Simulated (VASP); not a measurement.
# ScF3 (Pm-3m) in VASP: further runs, part 2 of 2

VASP 6.6.1. Earlier steps stand in the parts before.

## 4. Single point, LDA

INCAR

```
PREC = Accurate ; ENCUT = 520
EDIFF = 1E-7 ; ISMEAR = -1
SIGMA = 0.05 ; LREAL = False
LASPH = True ; NELM = 100
ALGO = Normal ; ISIF = 2
LWAVE = False ; LCHARG = True
LELF = True ; LVHAR = True
NBANDS = 24
```

KPOINTS

```
regular mesh
0
Gamma
  7 7 7
```

POSCAR

```
ScF3
1.0
    4.0124500000      0.0000000000      0.0000000000
    0.0000000000      4.0124500000      0.0000000000
    0.0000000000      0.0000000000      4.0124500000
Sc F
1 3
Direct
    0.0000000000      0.0000000000      0.0000000000
    0.0000000000      0.0000000000      0.5000000000
    0.0000000000      0.5000000000      0.0000000000
    0.5000000000      0.0000000000      0.0000000000
```

Potentials or basis: VASP PAW LDA potentials, release 64 (Sc_sv, F).

Launch:

```console
$ cat potpaw_LDA.64/Sc_sv/POTCAR potpaw_LDA.64/F/POTCAR > POTCAR
$ mpirun -np 1 vasp_std > vasp.out
```

OUTCAR:

```text
PREC = Accurate
   ENCUT = 520
   EDIFF = 1E-7
   ISMEAR = -1
   LREAL = False
   LASPH = True
   NELM = 100
   ISIF = 2

 ion  position               nearest neighbor table
   1  0.000  0.000  0.000-   2 2.01   3 2.01   4 2.01   2 2.01   3 2.01   4 2.01
   2  0.000  0.000  0.500-   1 2.01   1 2.01
   3  0.000  0.500  0.000-   1 2.01   1 2.01
   4  0.500  0.000  0.000-   1 2.01   1 2.01

  LATTYP: Found a simple cubic cell.
 ALAT       =     4.0124500000

  Lattice vectors:

 A1 = (   4.0124500000,   0.0000000000,   0.0000000000)
 A2 = (   0.0000000000,   4.0124500000,   0.0000000000)
 A3 = (   0.0000000000,   0.0000000000,   4.0124500000)

Analysis of symmetry for initial positions (statically):
=====================================================================
 Subroutine PRICEL returns:
 Original cell was already a primitive cell.

 Routine SETGRP: Setting up the symmetry group for a
 simple cubic supercell.

 Subroutine GETGRP returns: Found 48 space group operations
 (whereof 48 operations were pure point group operations)
 out of a pool of 48 trial point group operations.

The static configuration has the point symmetry O_h .
[... 160 lines left out ...]

 E-fermi :  -2.6906     XC(G=0):  -8.8730

 val. band max:       -3.8917577591   @ k =   0.4286   0.4286   0.4286
 cond. band min:       2.3235340970   @ k =   0.0000   0.0000   0.0000
 fundamental gap:      6.2152918561
 Fermi energy:        -2.6905834649

 k-point     1 :       0.0000    0.0000    0.0000
  band No.  band energies     occupation
      1     -49.1395      2.00000
      2     -28.1777      2.00000
      3     -28.1777      2.00000
      4     -28.1777      2.00000
      5     -23.5206      2.00000
      6     -23.2384      2.00000
[... 529 lines left out ...]
     23       9.9457      0.00000
     24      10.6057      0.00000

------------------------ aborting loop because EDIFF is reached ----------------------------------------

  FORCE on cell =-STRESS in cart. coord.  units (eV):
  Direction    XX          YY          ZZ          XY          YZ          ZX
  --------------------------------------------------------------------------------------
  -------------------------------------------------------------------------------------
  Total       -0.9310398     -0.9310398     -0.9310398      0.0000000      0.0000000     -0.0000000
  in kB      -23.0913813    -23.0913813    -23.0913813      0.0000000      0.0000000     -0.0000000
  external PRESSURE =     -23.0913813 kB  Pullay stress =       0.0000000 kB

 VOLUME and BASIS-vectors are now :
 -----------------------------------------------------------------------------
  energy-cutoff  :      520.00
  volume of cell :       64.60
      direct lattice vectors                 reciprocal lattice vectors
     4.012450000  0.000000000  0.000000000     0.249224289  0.000000000  0.000000000
     0.000000000  4.012450000  0.000000000     0.000000000  0.249224289  0.000000000
     0.000000000  0.000000000  4.012450000     0.000000000  0.000000000  0.249224289

 POSITION                                       TOTAL-FORCE (eV/Angst)
 -----------------------------------------------------------------------------------
      0.00000      0.00000      0.00000         0.000000      0.000000      0.000000
      0.00000      0.00000      2.00623         0.000000      0.000000      0.000000
      0.00000      2.00623      0.00000         0.000000      0.000000      0.000000
      2.00623      0.00000      0.00000         0.000000      0.000000      0.000000
 -----------------------------------------------------------------------------------
    total drift:                                0.000000      0.000000      0.000000

  FREE ENERGIE OF THE ION-ELECTRON SYSTEM (eV)
  ---------------------------------------------------
  free  energy   TOTEN  =       -29.5793381215 eV

  energy  without entropy=      -29.5793381215  energy(sigma->0) =      -29.57933812
```

stdout:

```text
POSCAR found type information on POSCAR ScF
 POSCAR found :  2 types and       4 ions
 scaLAPACK will be used
 LDA part: xc-table for (Slater(with rela. corr.)+CA(PZ))
 , standard interpolation
 POSCAR, INCAR and KPOINTS ok, starting setup
 FFT: planning ... GRIDC
 FFT: planning ... GRID_SOFT
 FFT: planning ... GRID
 WAVECAR not read
 entering main loop
```

It took 33 s on 1 thread of Intel Xeon Platinum 8259CL at 2.50GHz (Skylake/Cascade Lake), shared host; peak memory 0.16 GiB.

Results:

| Item | Value |
| --- | --- |
| Free energy | -29.5793 eV |
| Pressure | -2.3 GPa |
| Band gap on the k mesh | 6.22 eV, indirect (least direct gap 6.72 eV) |

Levels at points of the mesh, in eV from the valence-band top:
| k point | band 12 | band 13 | band 14 | band 15 | band 16 | band 17 | band 18 | band 19 | band 20 | band 21 |
| --- | --- | --- | --- | --- | --- | --- | --- | --- | --- | --- |
| (0.00, 0.00, 0.00) | -0.56 | -0.56 | -0.50 | -0.50 | -0.50 | 6.22 | 6.22 | 6.22 | 7.64 | 7.98 |

Caveat: an odd mesh through Γ misses points on the zone boundary, where band edges often lie.

## 5. Single point, PBE (volume scaled by 1.02)

INCAR

```
ALGO     = Normal         # electronic algorithm
EDIFF    = 1E-6           # SCF threshold, eV
ENCUT    = 520            # plane-wave cutoff, eV
GGA      = PE             # functional
ISIF     = 2              # what is computed and relaxed
ISMEAR   = -1             # smearing method
LASPH    = T              # aspherical terms in the spheres
LCHARG   = T              # write CHGCAR
LELF     = T              # ELF
LREAL    = F              # projectors in reciprocal space
LVHAR    = T            
LWAVE    = F              # write WAVECAR
NBANDS   = 24             # bands
NELM     = 100            # most SCF steps
PREC     = Accurate       # precision mode
SIGMA    = 0.05           # smearing width, eV
```

KPOINTS

```
k-points
0
Gamma
  7 7 7
```

POSCAR

```
ScF3
1.0
    4.0390232910      0.0000000000      0.0000000000
    0.0000000000      4.0390232910      0.0000000000
    0.0000000000      0.0000000000      4.0390232910
Sc F
1 3
Direct
    0.0000000000      0.0000000000      0.0000000000
    0.0000000000      0.0000000000      0.5000000000
    0.0000000000      0.5000000000      0.0000000000
    0.5000000000      0.0000000000      0.0000000000
```

Potentials or basis: VASP PAW PBE potentials, release 64 (Sc_sv, F).

Launch:

```console
$ cat potpaw_PBE.64/Sc_sv/POTCAR potpaw_PBE.64/F/POTCAR > POTCAR
$ mpirun -np 1 vasp_std > vasp.out
```

Wall time 18 s (1 thread of Intel Xeon Platinum 8559C (Emerald Rapids), shared host); peak memory 0.17 GiB.

The run converged. Its results:

```yaml
Free_energy: -27.5362 eV
Pressure: 2.1 GPa
Band_gap_on_the_k_mesh: 6.24 eV, indirect (least direct gap 6.73 eV)
```

Levels at points of the mesh, in eV from the valence-band top:
```csv
k point,band 12,band 13,band 14,band 15,band 16,band 17,band 18,band 19,band 20,band 21
"(0.00, 0.00, 0.00)",-0.52,-0.52,-0.49,-0.49,-0.49,6.24,6.24,6.24,7.80,7.80
```

Caveat: an odd mesh through Γ misses points on the zone boundary, where band edges often lie.

## 6. Single point, PBE (volume scaled by 1.04)

INCAR

```
  PREC = Accurate
  ENCUT = 520
  EDIFF = 1E-7
  ISMEAR = -1
  SIGMA = 0.05
  LREAL = False
  LASPH = True
  NELM = 100
  ALGO = Fast
  ISIF = 2
  LWAVE = False
  LCHARG = False
  GGA = PE
  NBANDS = 24
```

KPOINTS

```
regular mesh
0
Gamma
  7 7 7
```

POSCAR

```
ScF3
1.0
    4.0652514499      0.0000000000      0.0000000000
    0.0000000000      4.0652514499      0.0000000000
    0.0000000000      0.0000000000      4.0652514499
Sc F
1 3
Direct
    0.0000000000      0.0000000000      0.0000000000
    0.0000000000      0.0000000000      0.5000000000
    0.0000000000      0.5000000000      0.0000000000
    0.5000000000      0.0000000000      0.0000000000
```

Potentials or basis: VASP PAW PBE potentials, release 64 (Sc_sv, F).

Launch:

```console
$ cat potpaw_PBE.64/Sc_sv/POTCAR potpaw_PBE.64/F/POTCAR > POTCAR
$ mpirun -np 1 vasp_std > vasp.out
```

Run time: 23 s. Hardware: 1 thread of Intel Xeon Platinum 8559C (Emerald Rapids), shared host; peak memory 0.17 GiB.

Results (log left out):

| Quantity | Value |
| --- | --- |
| Free energy | -27.5485 eV |
| Pressure | 0.3 GPa |
| Band gap on the k mesh | 6.14 eV, indirect (least direct gap 6.62 eV) |

Levels at points of the mesh, in eV from the valence-band top:
```
           k point  band 14  band 15  band 16  band 17  band 18  band 19
(0.00, 0.00, 0.00)    -0.48    -0.48    -0.48     6.14     6.14     6.14
```

Caveat: an odd mesh through Γ misses points on the zone boundary, where band edges often lie.

## 7. The runs side by side

```tsv
level	potentials or basis	cell	k mesh	smearing	gap on the mesh (eV)	pressure (GPa)
PBE	VASP PAW PBE potentials, release 64 (Sc_sv, F)	Pm-3m, 16.15 Å³/atom	4 × 4 × 4	fermi-dirac 0.02 eV	6.32	4.2
PBEsol+D4	VASP PAW PBE potentials, release 64 (Sc_sv, F)	Pm-3m, 17.12 Å³/atom	7 × 7 × 7	fermi-dirac 0.05 eV	5.99	-4.7
LDA	VASP PAW LDA potentials, release 64 (Sc_sv, F)	Pm-3m, 16.15 Å³/atom	7 × 7 × 7	fermi-dirac 0.05 eV	6.22	-2.3
PBE	VASP PAW PBE potentials, release 64 (Sc_sv, F)	volume scaled by 1.02	7 × 7 × 7	fermi-dirac 0.05 eV	6.24	2.1
PBE	VASP PAW PBE potentials, release 64 (Sc_sv, F)	volume scaled by 1.04	7 × 7 × 7	fermi-dirac 0.05 eV	6.14	0.3
```

Alike in all rows: task single point; no spin polarisation; cutoff (eV) 520.

Caveats: an odd mesh through Γ misses points on the zone boundary, where band edges often lie (some runs); the PAW data sets were made with another functional, which shifts forces and pressure a little (some runs).

Absolute energies hang on the potentials; compare differences alone.
